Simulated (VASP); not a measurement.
LuCd: single point with r2SCAN

Crystal: LuCd.

```
CELL_PARAMETERS angstrom
3.64099 0.00000 0.00000
0.00000 3.64099 0.00000
0.00000 0.00000 3.64099
ATOMIC_POSITIONS crystal
Lu 0.50000 0.50000 0.50000
Cd 0.00000 0.01500 0.00000
```

* Program: VASP 6.6.1
* Task: single point
* Functional: r2SCAN
* Potentials or basis: VASP PAW PBE potentials, release 64 (Lu, Cd)
* Cutoff: 520 eV
* k mesh: 6 × 6 × 6
* Occupations: fermi-dirac, width 0.15 eV
* Spin: no spin polarisation
* Dipole correction: no
* Further INCAR settings: ALGO = Normal; EDIFF = 1e-06; NBANDS = 26

```yaml
Pressure: 0.6 GPa
Largest_force: 0.188 eV/Å
```

Forces on the atoms (eV/Å):
```
Lu   0.000  0.188  0.000
Cd   0.000 -0.188  0.000
```

Levels at points of the mesh, in eV from the Fermi level:
```
           k point  band 16  band 17  band 18  band 19  band 20  band 21
(0.00, 0.00, 0.00)    -5.73    -5.71     0.31     0.32     4.60     4.60
(0.50, 0.00, 0.00)    -5.70    -4.53    -4.45     0.52     1.59     1.60
(0.00, 0.50, 0.00)    -5.70    -4.57    -4.41     0.52     1.59     1.59
(0.50, 0.50, 0.00)    -5.70    -3.79    -0.96    -0.95    -0.03     3.24
(0.50, 0.00, 0.50)    -5.70    -3.79    -0.95    -0.95    -0.04     3.24
(0.50, 0.50, 0.50)    -5.71    -1.95    -1.94    -1.94     0.54     4.63
```

Wall time 59 s on 1 thread of Intel(R) Xeon(R) 6975P-C (Granite Rapids), on a shared host, peak memory 0.2 GiB.

Caveat: the PAW data sets were made with another functional, which shifts forces and pressure a little; spin-orbit coupling is left out, which moves the levels of the heavy elements.
